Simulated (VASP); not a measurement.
# Shielding tensors and field gradients of CaCl2, part 3 of 3

What are the shielding tensors of CaCl2? The cell is of the fluorite type, one of the forms listed for this formula, which need not be the common one. The start is a computed cell from the Materials Project.

VASP 6.6.1, plane waves and PAW; the level of theory is named at each step.

So far. Step 2 (Ground state): The cell has a gap of 4.75 eV on this mesh and a pressure of -3.4 GPa, which holds the misfit of the given cell and coordinates with this functional, and any error of cutoff, mesh and data sets.

## 3. Shielding tensors (continued)

Level of this step: chemical shifts by linear response (GIPAW), LDA; plane waves and PAW (Ca_sv, Cl) (VASP).

From OUTCAR (step 3):

```text
The static configuration has the point symmetry O_h .

 Found     16 irreducible k-points:

   k-points           NKPTS =     16   k-points in BZ     NKDIM =     16   number of bands    NBANDS=     18

   dimension x,y,z NGX =    30 NGY =   30 NGZ =   30
   dimension x,y,z NGXF=    60 NGYF=   60 NGZF=   60

   ENCUT  =  380.0 eV  27.93 Ry    5.28 a.u.   7.54  7.54  7.54*2*pi/ulx,y,z

   NELECT =      24.0000    total number of electrons

  Total       -1.6366742     -1.6366742     -1.6366742     -0.0000000     -0.0000000      0.0000000
  in kB      -34.7197353    -34.7197353    -34.7197353     -0.0000000     -0.0000000      0.0000000
  external PRESSURE =     -34.7197353 kB  Pullay stress =       0.0000000 kB

  energy-cutoff  :      380.00
  volume of cell :       75.53
      direct lattice vectors                 reciprocal lattice vectors
     0.000000000  3.354971260  3.354971260    -0.149032573  0.149032573  0.149032573
     3.354971260  0.000000000  3.354971260     0.149032573 -0.149032573  0.149032573
     3.354971260  3.354971260  0.000000000     0.149032573  0.149032573 -0.149032573

 POSITION                                       TOTAL-FORCE (eV/Angst)
 -----------------------------------------------------------------------------------
      0.00000      0.00000      0.00000        -0.000000     -0.000000     -0.000000
      5.03246      5.03246      5.03246         0.000000      0.000000     -0.000000
      1.67749      1.67749      1.67749         0.000000     -0.000000      0.000000
 -----------------------------------------------------------------------------------
    total drift:                                0.000000     -0.000000     -0.000000

 Electric field gradients after diagonalization (V/A^2)
 (convention: |V_zz| > |V_xx| > |V_yy|)
----------------------------------------------------------------------
 ion       V_xx      V_yy      V_zz     asymmetry (V_yy - V_xx)/ V_zz
----------------------------------------------------------------------
   1       0.000     0.000    -0.001       0.000
   2      -0.001    -0.001     0.002       0.000
   3      -0.001    -0.001     0.002       0.000
----------------------------------------------------------------------

  ORBITAL MAGNETIC SUSCEPTIBILITY, excluding core contribution
 -------------------------------------------------------------
  Approximate magnetic susceptibility, pGv (10^-6 cm^3/mole)
     1        -46.042970         -0.000000          0.000000
     2          0.000000        -46.042970         -0.000000
     3          0.000000          0.000000        -46.042970
 -------------------------------------------------------------
  Approximate magnetic susceptibility, vGv (10^-6 cm^3/mole)
     1        -37.293266         -0.000000          0.000000
     2          0.000000        -37.293266          0.000000
     3          0.000000          0.000000        -37.293266

  CSA tensor (J. Mason, Solid State Nucl. Magn. Reson. 2, 285 (1993))
  for chemical shielding  (including the isotropic core contribution)

  BDIR labels direction of applied magnetic field (i.e. B0)
  For BDIR==1, B0 along x-axis, etc.
  Induced field listed along cartesian directions for each BDIR
 ------------------------------------------------------------------------------------------
                 EXCLUDING G=0 CONTRIBUTION              INCLUDING G=0 CONTRIBUTION
 ------------------------------------------------------------------------------------------
  ion  BDIR            X           Y           Z                X           Y           Z
          (   iso_shield        span        skew ) (   iso_shield        span        skew )
 ------------------------------------------------------------------------------------------
    1     1    1067.2143      0.0000     -0.0000        1076.3661      0.0000     -0.0000
          2      -0.0000   1067.2143     -0.0000          -0.0000   1076.3661     -0.0000
          3       0.0000      0.0000   1067.2143          -0.0000     -0.0000   1076.3661
          (    1067.2143      0.0000      0.0000 ) (    1076.3661      0.0000      0.0000 )

    2     1     622.9016      0.0000      0.0000         632.0534      0.0000      0.0000
          2       0.0000    622.9016     -0.0000           0.0000    632.0534     -0.0000
          3       0.0000      0.0000    622.9016           0.0000      0.0000    632.0534
          (     622.9016      0.0000      0.0000 ) (     632.0534      0.0000      0.0000 )

    3     1     622.9016      0.0000      0.0000         632.0534      0.0000      0.0000
          2      -0.0000    622.9016     -0.0000          -0.0000    632.0534     -0.0000
          3       0.0000      0.0000    622.9016           0.0000      0.0000    632.0534
          (     622.9016      0.0000      0.0000 ) (     632.0534      0.0000      0.0000 )
 ------------------------------------------------------------------------------------------

[... 3 parts as in an earlier step ...]

[... 2 further parts left out ...]
```

Numbers from this step:

- free energy (TOTEN): -13.95 eV
- Fermi energy: 0.817 eV
- pressure: -3.472 GPa
- gap on the k-mesh: 4.556 eV
- least direct gap on the k-mesh: 4.556 eV

Valence and core; the G = 0 term is that of a spherical sample. NMR shielding, by row:

| atom | isotropic shielding (ppm) | span (ppm) | skew | isotropic shielding without the G = 0 term (ppm) |
| --- | --- | --- | --- | --- |
| Ca1 | 1076 | 0 | - | 1067 |
| Cl2 | 632.1 | 0 | - | 622.9 |
| Cl3 | 632.1 | 0 | - | 622.9 |

Ordered as |Vzz| ≥ |Vxx| ≥ |Vyy|, the program's way. Electric field gradients, by row:

```
atom  Vxx (V/Å²)  Vyy (V/Å²)  Vzz (V/Å²)  asymmetry
 Ca1           0           0      -0.001          -
 Cl2      -0.001      -0.001       0.002          -
 Cl3      -0.001      -0.001       0.002          -
```

## 4. Results

```yaml
ca_isotropic_shielding: 1076.4 ppm
cl_isotropic_shielding: 632.1 ppm
```

What this shows: At LDA the isotropic shieldings are Ca 1076.4 ppm; Cl 632.1 ppm. In the first shielding run all tensors are isotropic to 0.5 ppm, as the cubic site symmetry asks. In the undistorted cell the field gradients vanish by symmetry; what its table shows is numerical noise. Shifts were not obtained, since a shift is the shielding of a reference compound, computed alike, less these values. The G = 0 term is the part set by the sample's shape, taken here for a sphere. Semilocal functionals put the empty Ca 3d states too low, a known bias of shieldings near Ca. No finer mesh was run, so convergence in it isn't shown. VASP's guide advises NLSPLINE for shieldings, which this input doesn't set; the effect wasn't tested. The cell is of the fluorite type, one of the forms listed for this formula, which need not be the common one. The given cell is kept, although it stands at -3.5 GPa at LDA and ENCUT = 380 eV, which holds the mismatch of the given cell with this functional, any error of the entry itself and any basis-set error.

What the underlying runs cost (VASP, LDA, CaCl2, 3 atoms), all on 2 MPI ranks of Intel Xeon 6975P-C (Granite Rapids), shared host:

| run | k-mesh | cutoff | wall time |
| --- | --- | --- | --- |
| SCF | 5×5×5 | 400 eV | 2.4 s |
| NMR shieldings and field gradients | 6×6×6 | 380 eV | 91 s |

[Lines on the potential files, build, host, timing and source positions are cut from VASP's logs without a mark.]

[Logs are printed without paths, hosts, clocks, repeated set-up lines and the standing remarks that a program may print on its own settings, such as how far it seeks lower states.]

[Hosts, paths, dates, database ids (printed as entryN), source tags and the programs' standing remarks are cut or masked in the printed files.]
